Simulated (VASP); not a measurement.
# Band-edge properties of CsH, part 4 of 6

The runs below take CsH at its given cell and follow the band edges through several levels. The start is a computed cell from the Materials Project.

VASP 6.6.1, plane waves and PAW; the level of theory is named at each step.

So far, least gap on mesh and path (eV): step 3 (bands on a dense mesh, LDA) 2.27; step 5 (bands with spin-orbit coupling, LDA, spin-orbit coupling) 2.27.

## 8. Bands on the mesh of the strain series

Level of this step: LDA; plane waves and PAW (Cs_sv, H) (VASP).

The unstrained gap is taken on the mesh of the strained cells, so that mesh errors cancel.

INCAR

```
SYSTEM = CsH
PREC = Accurate
ENCUT = 400
EDIFF = 1E-06
NELM = 100
ISMEAR = 0
SIGMA = 0.02
LREAL = .FALSE.
ALGO = Normal
GGA = CA
NBANDS = 17
LORBIT = 11
LWAVE = .FALSE.
LCHARG = .FALSE.
KPAR = 4
ISIF = 2
```

POSCAR

```
CsH
1.0
    3.8184090000      0.0000000000      0.0000000000
    0.0000000000      3.8184090000      0.0000000000
    0.0000000000      0.0000000000      3.8184090000
Cs H
1 1
Direct
    0.0000000000      0.0000000000      0.0000000000
    0.5000000000      0.5000000000      0.5000000000
```

KPOINTS

```
Automatic mesh
0
Gamma
8 8 8
0 0 0
```

KPOINTS_OPT

```
Line mode
16
Line-mode
Reciprocal
  0.00000000   0.00000000   0.00000000 GAMMA
  0.00000000   0.50000000   0.00000000 X

  0.00000000   0.50000000   0.00000000 X
  0.50000000   0.50000000   0.00000000 M

  0.50000000   0.50000000   0.00000000 M
  0.00000000   0.00000000   0.00000000 GAMMA

  0.00000000   0.00000000   0.00000000 GAMMA
  0.50000000   0.50000000   0.50000000 R

  0.50000000   0.50000000   0.50000000 R
  0.00000000   0.50000000   0.00000000 X

  0.50000000   0.50000000   0.00000000 M
  0.50000000   0.50000000   0.50000000 R
```

PAW data sets: Cs_sv and H (LDA family, release 64).

On the command line:

```sh
$ mpirun -np 4 vasp_std
```

What it wrote:

```text
[... set-up lines as in an earlier step ...]
 entering main loop
       N       E                     dE             d eps       ncg     rms          rms(c)
DAV:   1     0.334095641608E+02    0.33410E+02   -0.36449E+03  1190   0.416E+02
DAV:   2    -0.356395401377E+01   -0.36974E+02   -0.34943E+02  1652   0.848E+01
DAV:   3    -0.558803089443E+01   -0.20241E+01   -0.20204E+01  1404   0.199E+01
DAV:   4    -0.559736632498E+01   -0.93354E-02   -0.93350E-02  1496   0.152E+00
DAV:   5    -0.559739458356E+01   -0.28259E-04   -0.28258E-04  1396   0.894E-02    0.323E+00
DAV:   6    -0.502740112398E+01    0.56999E+00   -0.46915E-01  1314   0.187E+00    0.129E+00
DAV:   7    -0.490090770361E+01    0.12649E+00   -0.34589E-01  1346   0.157E+00    0.478E-01
DAV:   8    -0.490579780143E+01   -0.48901E-02   -0.34780E-02  1313   0.550E-01    0.175E-01
DAV:   9    -0.490358372403E+01    0.22141E-02   -0.39963E-03  1315   0.176E-01    0.258E-02
DAV:  10    -0.490361197651E+01   -0.28252E-04   -0.38729E-04  1425   0.607E-02    0.208E-02
DAV:  11    -0.490361353881E+01   -0.15623E-05   -0.10493E-05  1337   0.779E-03    0.545E-03
DAV:  12    -0.490361213779E+01    0.14010E-05   -0.27985E-06  1328   0.433E-03    0.275E-03
DAV:  13    -0.490361218684E+01   -0.49043E-07   -0.22334E-07   691   0.174E-03
   1 F= -.49036122E+01 E0= -.49036122E+01  d E =-.462756E-18
 Start KPOINTS_OPT (optional k-point list driver)
k-point batch [1-35\96]
       N       E                     dE             ncg
DAV:   1    -0.167944338130E+04   -0.83736E+04     1190
DAV:   2    -0.303662405667E+04   -0.13572E+04     1596
DAV:   3    -0.311424460304E+04   -0.77621E+02     1354
DAV:   4    -0.311461843335E+04   -0.37383E+00     1456
DAV:   5    -0.311461964204E+04   -0.12087E-02     1388
DAV:   6    -0.311461964884E+04   -0.68074E-05     1491
DAV:   7    -0.311461964890E+04   -0.56286E-07     1086
[...]
k-point batch [71-96\96]
       N       E                     dE             ncg
DAV:   1     0.167504980770E+04   -0.96021E+04      884
DAV:   2     0.743761165163E+03   -0.93129E+03     1235
DAV:   3     0.694535914389E+03   -0.49225E+02     1017
DAV:   4     0.694313031276E+03   -0.22288E+00     1085
DAV:   5     0.694312293391E+03   -0.73788E-03     1026
DAV:   6     0.694312289429E+03   -0.39616E-05     1079
DAV:   7     0.694312289400E+03   -0.29416E-07      800
```

Run time: 13 s. Hardware: 4 MPI ranks of AMD EPYC 7R43, shared host; peak memory 0.51 GiB.

OUTCAR, selected parts (step 8):

```text
   k-points           NKPTS =     35   k-points in BZ     NKDIM =     35   number of bands    NBANDS=     17

   NELECT =      10.0000    total number of electrons

 E-fermi :   0.7841

 k-point     1 :       0.0000    0.0000    0.0000
  band No.  band energies     occupation
      1     -21.2043      2.00000
      2      -7.2640      2.00000
      3      -7.2640      2.00000
      4      -7.2640      2.00000
      5      -1.4669      2.00000
      6       3.7239      0.00000
      7       3.7239      0.00000
      8       7.6327      0.00000
      9       9.9470      0.00000
     10       9.9470      0.00000
    ...

  Total       -0.6886499     -0.6886499     -0.6886499      0.0000000      0.0000000     -0.0000000
  in kB      -19.8180875    -19.8180875    -19.8180875      0.0000000      0.0000000     -0.0000000
  external PRESSURE =     -19.8180875 kB  Pullay stress =       0.0000000 kB

  FREE ENERGIE OF THE ION-ELECTRON SYSTEM (eV)
  ---------------------------------------------------
  free  energy   TOTEN  =        -4.9036121868 eV

  energy  without entropy=       -4.9036121868  energy(sigma->0) =       -4.90361219

[... 9 parts as in an earlier step ...]

[... 8 further parts left out ...]
```

This step gave:

| Quantity | Value |
| --- | --- |
| SCF cycles | 13 |
| bands | 17 |
| irreducible k-points | 35 |
| free energy (TOTEN) | -4.904 eV |
| Fermi energy | 0.7841 eV |
| pressure | -1.982 GPa |
| least gap on mesh and path | 2.268 eV |
| least direct gap on mesh and path | 2.439 eV |

The electronic bands at the labelled points (eV, zero at the valence-band top; v1 is the highest filled band, c1 the lowest empty one):

| point | v4 | v3 | v2 | v1 | c1 | c2 | c3 | c4 |
| --- | --- | --- | --- | --- | --- | --- | --- | --- |
| Γ | -7.94 | -7.94 | -7.94 | -2.14 | 3.05 | 3.05 | 6.96 | 9.28 |
| 0.47 of the way | -8.72 | -7.87 | -7.87 | -1.39 | 3.36 | 3.54 | 6.56 | 7.08 |
| X | -9.50 | -7.78 | -7.78 | -0.28 | 2.27 | 3.85 | 5.86 | 5.86 |
| 0.47 of the way | -9.36 | -8.47 | -7.71 | -0.74 | 3.18 | 5.11 | 5.36 | 6.21 |
| M | -9.18 | -9.18 | -7.63 | -1.35 | 4.09 | 6.19 | 6.52 | 6.52 |
| 0.53 of the way | -8.67 | -8.55 | -7.80 | -1.01 | 3.36 | 4.82 | 5.55 | 7.10 |
| Γ | -7.94 | -7.94 | -7.94 | -2.14 | 3.05 | 3.05 | 6.96 | 9.28 |
| 0.47 of the way | -8.60 | -8.46 | -8.46 | -0.83 | 4.56 | 4.56 | 5.57 | 6.10 |
| R | -8.94 | -8.94 | -8.94 | 0.00 | 2.44 | 2.44 | 2.44 | 11.25 |
| 0.47 of the way | -9.18 | -8.53 | -8.47 | -0.75 | 3.44 | 4.05 | 5.77 | 6.48 |
| X | -9.50 | -7.78 | -7.78 | -0.28 | 2.27 | 3.85 | 5.86 | 5.86 |
| jump to M | -9.18 | -9.18 | -7.63 | -1.35 | 4.09 | 6.19 | 6.52 | 6.52 |
| 0.47 of the way | -9.08 | -9.08 | -8.27 | -0.91 | 3.77 | 3.77 | 4.39 | 6.16 |
| R | -8.94 | -8.94 | -8.94 | 0.00 | 2.44 | 2.44 | 2.44 | 11.25 |

Of the projections kept (Cs, H), the largest for each band there; the rest of the weight can lie on other orbitals:

| point | v4 | v3 | v2 | v1 | c1 | c2 | c3 | c4 |
| --- | --- | --- | --- | --- | --- | --- | --- | --- |
| Γ | Cs 1.00 | Cs 1.00 | Cs 1.00 | H 0.75 | Cs 1.00 | Cs 1.00 | H 0.71 | Cs 1.00 |
| X | Cs 0.99 | Cs 1.00 | Cs 1.00 | H 0.73 | Cs 0.98 | Cs 1.00 | Cs 0.99 | Cs 0.99 |
| M | Cs 1.00 | Cs 1.00 | Cs 1.00 | H 0.79 | Cs 1.00 | Cs 0.53 | Cs 0.95 | Cs 0.95 |
| Γ | Cs 1.00 | Cs 1.00 | Cs 1.00 | H 0.75 | Cs 1.00 | Cs 1.00 | H 0.71 | Cs 1.00 |
| R | Cs 1.00 | Cs 1.00 | Cs 1.00 | H 1.00 | Cs 0.98 | Cs 0.98 | Cs 0.98 | Cs 1.00 |
| X | Cs 0.99 | Cs 1.00 | Cs 1.00 | H 0.73 | Cs 0.98 | Cs 1.00 | Cs 0.99 | Cs 0.99 |

The electronic bands as a text plot (rows in eV, shown from -8.0 to 6.8 only):

```
    6.5 | ++++      ++++++++    +     ++ +          + ++     +
    5.9 |     ++++++ ++++++++ ++    ++  ++          +   +++ +
    5.3 |         ++++      ++        ++  +        + + ++  +
    4.6 |          +         +         ++  +      +   +    ++
    4.0 |      ++++   ++++    +      ++  +  +      +++ ++++ ++
    3.4 | +++++     ++    +++++++  ++     ++     +++  +      ++
    2.8 |+    +   ++             ++         +++++++    ++     +++
    2.2 |      +++                            ++         +      +
    1.6 |
    0.9 |
    0.3 |
   -0.3 |      ****                        *******    ****    ***
   -0.9 |    **    ***    ****        *****       ****     ***
   -1.5 |  **         ****    ***   **                    *
   -2.1 |**                      ***
   -2.8 |
   -3.4 |
   -4.0 |
   -4.6 |
   -5.2 |
   -5.8 |
   -6.5 |
   -7.1 |
   -7.7 |***************************                   *****
         Γ      X      M          Γ            R        X|M     R
```

On this path the gap is indirect, 2.27 eV, with the valence top at R and the conduction bottom at X. The least direct gap is 2.44 eV.

## 9. Strained cell, atoms relaxed, strain hydrostatic -0.5 %

Strain can move atoms inside the cell where symmetry leaves them free, so a relaxation comes before the gap is read.

Edit INCAR of step 8 so:

```diff
@@ -10,3 +10,3 @@
 GGA = CA
-NBANDS = 17
+NBANDS = 11
 LORBIT = 11
@@ -15,2 +15,5 @@
 KPAR = 4
+IBRION = 2
+NSW = 30
 ISIF = 2
+EDIFFG = -0.003
```

POSCAR

```
CsH
1.0
    3.7993169550      0.0000000000      0.0000000000
    0.0000000000      3.7993169550      0.0000000000
    0.0000000000      0.0000000000      3.7993169550
Cs H
1 1
Direct
    0.0000000000      0.0000000000      0.0000000000
    0.5000000000      0.5000000000      0.5000000000
```

KPOINTS is that of step 8.

On the command line:

```sh
$ mpirun -np 4 vasp_std
```

What it wrote:

```text
[... set-up lines as in an earlier step ...]
 entering main loop
       N       E                     dE             d eps       ncg     rms          rms(c)
DAV:   1     0.370551312820E+02    0.37055E+02   -0.37246E+03   770   0.632E+02
DAV:   2    -0.304716199793E+01   -0.40102E+02   -0.37632E+02   985   0.112E+02
DAV:   3    -0.559050418080E+01   -0.25433E+01   -0.25397E+01   931   0.301E+01
DAV:   4    -0.560774461183E+01   -0.17240E-01   -0.17239E-01   863   0.283E+00
DAV:   5    -0.560780378594E+01   -0.59174E-04   -0.59174E-04   938   0.176E-01    0.324E+00
DAV:   6    -0.503568817295E+01    0.57212E+00   -0.59815E-01   850   0.292E+00    0.130E+00
DAV:   7    -0.491014402338E+01    0.12554E+00   -0.49942E-01   854   0.254E+00    0.500E-01
DAV:   8    -0.491637187243E+01   -0.62278E-02   -0.45784E-02   830   0.890E-01    0.229E-01
DAV:   9    -0.491276506209E+01    0.36068E-02   -0.74879E-03   839   0.329E-01    0.338E-02
DAV:  10    -0.491281182433E+01   -0.46762E-04   -0.81219E-04   857   0.115E-01    0.190E-02
DAV:  11    -0.491281160525E+01    0.21907E-06   -0.23012E-05   818   0.177E-02    0.667E-03
DAV:  12    -0.491281052698E+01    0.10783E-05   -0.44287E-06   884   0.836E-03    0.282E-03
DAV:  13    -0.491281054712E+01   -0.20137E-07   -0.26915E-07   423   0.259E-03
   1 F= -.49128105E+01 E0= -.49128105E+01  d E =-.491281E+01
 curvature:   0.00 expect dE= 0.000E+00 dE for cont linesearch  0.000E+00
 trial: gam= 0.00000 g(F)=  0.000E+00 g(S)=  0.000E+00 ort = 0.000E+00 (trialstep = 0.100E+01)
 search vector abs. value=  0.100E-09
 reached required accuracy - stopping structural energy minimisation
```

The job ended after 4.4 s (4 MPI ranks; peak memory 0.42 GiB; 15 s of CPU time).

From OUTCAR (step 9):

```text
   ENCUT  =  400.0 eV  29.40 Ry    5.42 a.u.   6.20  6.20  6.20*2*pi/ulx,y,z

   NELECT =      10.0000    total number of electrons

 E-fermi :   0.8792

 k-point     1 :       0.0000    0.0000    0.0000
  band No.  band energies     occupation
      1     -21.1380      2.00000
      2      -7.1688      2.00000
      3      -7.1688      2.00000
      4      -7.1688      2.00000
      5      -1.4194      2.00000
      6       3.7823      0.00000
      7       3.7823      0.00000
      8       7.8108      0.00000
      9      10.0995      0.00000
     10      10.0995      0.00000
    ...

  Total       -0.6283350     -0.6283350     -0.6283350      0.0000000      0.0000000     -0.0000000
  in kB      -18.3563061    -18.3563061    -18.3563061      0.0000000      0.0000000     -0.0000000
  external PRESSURE =     -18.3563061 kB  Pullay stress =       0.0000000 kB

 POSITION                                       TOTAL-FORCE (eV/Angst)
 -----------------------------------------------------------------------------------
      0.00000      0.00000      0.00000         0.000000      0.000000      0.000000
      1.89966      1.89966      1.89966         0.000000      0.000000      0.000000
 -----------------------------------------------------------------------------------
    total drift:                                0.000000      0.000000      0.000000

  FREE ENERGIE OF THE ION-ELECTRON SYSTEM (eV)
  ---------------------------------------------------
  free  energy   TOTEN  =        -4.9128105471 eV

  energy  without entropy=       -4.9128105471  energy(sigma->0) =       -4.91281055

[... 6 parts as in an earlier step ...]

[... 11 further parts left out ...]
```

CONTCAR:

```
CsH
   1.00000000000000
     3.7993169550000001    0.0000000000000000    0.0000000000000000
     0.0000000000000000    3.7993169550000001    0.0000000000000000
     0.0000000000000000    0.0000000000000000    3.7993169550000001
  Cs              H
     1     1
Direct
     0.0000000000000000    0.0000000000000000    0.0000000000000000
     0.5000000000000000    0.5000000000000000    0.5000000000000000
```

The forces vanish from the start, and no atom moves.

Numbers from this step:

```
bands                          : 11
free energy (TOTEN)            : -4.913 eV
Fermi energy                   : 0.8792 eV
pressure                       : -1.836 GPa
gap on the k-mesh              : 2.299 eV
least direct gap on the k-mesh : 2.428 eV
```

## 10. Bands of the strained cell, strain hydrostatic -0.5 %

The gap is read at the strained, relaxed geometry.

Edit INCAR of step 9 so:

```diff
@@ -10,3 +10,3 @@
 GGA = CA
-NBANDS = 11
+NBANDS = 17
 LORBIT = 11
@@ -15,5 +15,2 @@
 KPAR = 4
-IBRION = 2
-NSW = 30
 ISIF = 2
-EDIFFG = -0.003
```

POSCAR is that of step 9.

KPOINTS is that of step 9.

KPOINTS_OPT is that of step 8.

On the command line:

```sh
$ mpirun -np 4 vasp_std
```

What it wrote:

```text
[... set-up lines as in an earlier step ...]
 entering main loop
       N       E                     dE             d eps       ncg     rms          rms(c)
DAV:   1     0.319188503398E+02    0.31919E+02   -0.35316E+03  1190   0.410E+02
DAV:   2    -0.362527538553E+01   -0.35544E+02   -0.33792E+02  1652   0.859E+01
DAV:   3    -0.559859366135E+01   -0.19733E+01   -0.19686E+01  1397   0.194E+01
DAV:   4    -0.560777635780E+01   -0.91827E-02   -0.91822E-02  1533   0.148E+00
DAV:   5    -0.560780388435E+01   -0.27527E-04   -0.27526E-04  1389   0.865E-02    0.324E+00
DAV:   6    -0.503723723438E+01    0.57057E+00   -0.46408E-01  1313   0.189E+00    0.129E+00
DAV:   7    -0.491009457835E+01    0.12714E+00   -0.34443E-01  1360   0.158E+00    0.473E-01
DAV:   8    -0.491481893889E+01   -0.47244E-02   -0.34553E-02  1326   0.554E-01    0.167E-01
DAV:   9    -0.491278424943E+01    0.20347E-02   -0.36899E-03  1337   0.172E-01    0.254E-02
DAV:  10    -0.491281079033E+01   -0.26541E-04   -0.37360E-04  1374   0.601E-02    0.213E-02
DAV:  11    -0.491281177945E+01   -0.98912E-06   -0.12104E-05  1340   0.823E-03    0.540E-03
DAV:  12    -0.491281048696E+01    0.12925E-05   -0.26392E-06  1312   0.423E-03    0.290E-03
DAV:  13    -0.491281053796E+01   -0.50997E-07   -0.21153E-07   682   0.178E-03
   1 F= -.49128105E+01 E0= -.49128105E+01  d E =-.729825E-52
 Start KPOINTS_OPT (optional k-point list driver)
k-point batch [1-35\96]
       N       E                     dE             ncg
DAV:   1    -0.160344797326E+04   -0.85891E+04     1190
DAV:   2    -0.300832114108E+04   -0.14049E+04     1612
DAV:   3    -0.308820457385E+04   -0.79883E+02     1339
DAV:   4    -0.308859272427E+04   -0.38815E+00     1443
DAV:   5    -0.308859396240E+04   -0.12381E-02     1341
DAV:   6    -0.308859396927E+04   -0.68756E-05     1495
DAV:   7    -0.308859396933E+04   -0.57243E-07     1078
[...]
k-point batch [71-96\96]
       N       E                     dE             ncg
DAV:   1     0.182320882366E+04   -0.96010E+04      884
DAV:   2     0.933545711775E+03   -0.88966E+03     1278
DAV:   3     0.888418770228E+03   -0.45127E+02     1005
DAV:   4     0.888220557527E+03   -0.19821E+00     1094
DAV:   5     0.888219906668E+03   -0.65086E-03      994
DAV:   6     0.888219903211E+03   -0.34563E-05     1057
DAV:   7     0.888219903180E+03   -0.31688E-07      761
```

Run time: 12 s. Hardware: 4 MPI ranks; peak memory 0.5 GiB; 47 s of CPU time.

Parts of OUTCAR (step 10):

```text
   NELECT =      10.0000    total number of electrons

 E-fermi :   0.9400

 k-point     1 :       0.0000    0.0000    0.0000
  band No.  band energies     occupation
      1     -21.1379      2.00000
      2      -7.1687      2.00000
      3      -7.1687      2.00000
      4      -7.1687      2.00000
      5      -1.4194      2.00000
      6       3.7824      0.00000
      7       3.7824      0.00000
      8       7.8107      0.00000
      9      10.0995      0.00000
     10      10.0995      0.00000
    ...

  Total       -0.6290055     -0.6290055     -0.6290055     -0.0000000      0.0000000      0.0000000
  in kB      -18.3758928    -18.3758928    -18.3758928     -0.0000000      0.0000000      0.0000000
  external PRESSURE =     -18.3758928 kB  Pullay stress =       0.0000000 kB

 POSITION                                       TOTAL-FORCE (eV/Angst)
 -----------------------------------------------------------------------------------
      0.00000      0.00000      0.00000         0.000000      0.000000      0.000000
      1.89966      1.89966      1.89966         0.000000      0.000000      0.000000
 -----------------------------------------------------------------------------------
    total drift:                                0.000000      0.000000     -0.000000

  FREE ENERGIE OF THE ION-ELECTRON SYSTEM (eV)
  ---------------------------------------------------
  free  energy   TOTEN  =        -4.9128105380 eV

  energy  without entropy=       -4.9128105380  energy(sigma->0) =       -4.91281054

[... 9 parts as in an earlier step ...]

[... 8 further parts left out ...]
```

This step gave:

```yaml
bands: 17
fermi_energy: 0.94 eV
pressure: -1.838 GPa
least_gap_on_mesh_and_path: 2.299 eV
least_direct_gap_on_mesh_and_path: 2.428 eV
```

Electronic bands along the path, in eV, zero at the valence-band top; v1 is the highest filled band, c1 the lowest empty one:

| point | v4 | v3 | v2 | v1 | c1 | c2 | c3 | c4 |
| --- | --- | --- | --- | --- | --- | --- | --- | --- |
| Γ | -7.90 | -7.90 | -7.90 | -2.15 | 3.05 | 3.05 | 7.08 | 9.37 |
| 0.47 of the way | -8.72 | -7.83 | -7.83 | -1.39 | 3.36 | 3.57 | 6.65 | 7.14 |
| X | -9.52 | -7.73 | -7.73 | -0.26 | 2.30 | 3.86 | 5.90 | 5.90 |
| 0.53 of the way | -9.34 | -8.60 | -7.65 | -0.86 | 3.38 | 5.40 | 5.53 | 6.35 |
| M | -9.19 | -9.19 | -7.58 | -1.38 | 4.13 | 6.25 | 6.60 | 6.60 |
| 0.53 of the way | -8.66 | -8.54 | -7.76 | -1.01 | 3.38 | 4.87 | 5.60 | 7.16 |
| Γ | -7.90 | -7.90 | -7.90 | -2.15 | 3.05 | 3.05 | 7.08 | 9.37 |
| 0.47 of the way | -8.59 | -8.45 | -8.45 | -0.83 | 4.60 | 4.60 | 5.65 | 6.15 |
| R | -8.94 | -8.94 | -8.94 | 0.00 | 2.43 | 2.43 | 2.43 | 11.42 |
| 0.47 of the way | -9.19 | -8.51 | -8.45 | -0.76 | 3.44 | 4.09 | 5.82 | 6.55 |
| X | -9.52 | -7.73 | -7.73 | -0.26 | 2.30 | 3.86 | 5.90 | 5.90 |
| jump to M | -9.19 | -9.19 | -7.58 | -1.38 | 4.13 | 6.25 | 6.60 | 6.60 |
| 0.47 of the way | -9.08 | -9.08 | -8.24 | -0.93 | 3.79 | 3.79 | 4.42 | 6.23 |
| R | -8.94 | -8.94 | -8.94 | 0.00 | 2.43 | 2.43 | 2.43 | 11.42 |

Of the projections kept (Cs, H), the largest for each band there; the rest of the weight can lie on other orbitals:

| point | v4 | v3 | v2 | v1 | c1 | c2 | c3 | c4 |
| --- | --- | --- | --- | --- | --- | --- | --- | --- |
| Γ | Cs 1.00 | Cs 1.00 | Cs 1.00 | H 0.75 | Cs 1.00 | Cs 1.00 | H 0.70 | Cs 1.00 |
| X | Cs 0.99 | Cs 1.00 | Cs 1.00 | H 0.73 | Cs 0.98 | Cs 1.00 | Cs 0.99 | Cs 0.99 |
| M | Cs 1.00 | Cs 1.00 | Cs 1.00 | H 0.79 | Cs 1.00 | Cs 0.52 | Cs 0.95 | Cs 0.95 |
| Γ | Cs 1.00 | Cs 1.00 | Cs 1.00 | H 0.75 | Cs 1.00 | Cs 1.00 | H 0.70 | Cs 1.00 |
| R | Cs 1.00 | Cs 1.00 | Cs 1.00 | H 1.00 | Cs 0.98 | Cs 0.98 | Cs 0.98 | Cs 1.00 |
| X | Cs 0.99 | Cs 1.00 | Cs 1.00 | H 0.73 | Cs 0.98 | Cs 1.00 | Cs 0.99 | Cs 0.99 |

The electronic bands as a text plot (rows in eV, shown from -8.0 to 6.9 only):

```
    6.5 | ++++      ++++++++    +     ++ +          + ++     +
    5.9 |     ++++++ ++++++++ ++    ++  ++          +   +++ +
    5.3 |         ++++      ++        ++  +        + + ++  +
    4.7 |          +         +         ++  +      +   +    ++
    4.1 |      ++++   ++++    +      ++  +         +++ ++++ ++
    3.4 | +++++     ++    +++++++   +     + +    ++++ +      ++
    2.8 |++   +   ++             +++       ++++++++    ++     ++
    2.2 |      +++                            +++        +      +
    1.6 |
    1.0 |
    0.4 |
   -0.3 |      ****                         ******    ****    ***
   -0.9 |    **    ***    ****        ******      ****      **
   -1.5 |  **         ****    **    **                    **
   -2.1 |**                     ****
   -2.7 |
   -3.4 |
   -4.0 |
   -4.6 |
   -5.2 |
   -5.8 |
   -6.5 |
   -7.1 |
   -7.7 |***************************                  ******
         Γ      X      M          Γ            R        X|M     R
```

On this path the gap is indirect, 2.30 eV, with the valence top at R and the conduction bottom at X. The least direct gap is 2.43 eV.

[end of part 4 of 6]

[Lines on the potential files, build, host, timing and source positions are cut from VASP's logs without a mark.]

[Logs are printed without paths, hosts, clocks, repeated set-up lines and the standing remarks that a program may print on its own settings, such as how far it seeks lower states.]

[Hosts, paths, dates, database ids (printed as entryN), source tags and the programs' standing remarks are cut or masked in the printed files.]

[In band tables of VASP the shares of atoms and orbitals are scaled to a sum of 1 inside the atoms' spheres.]
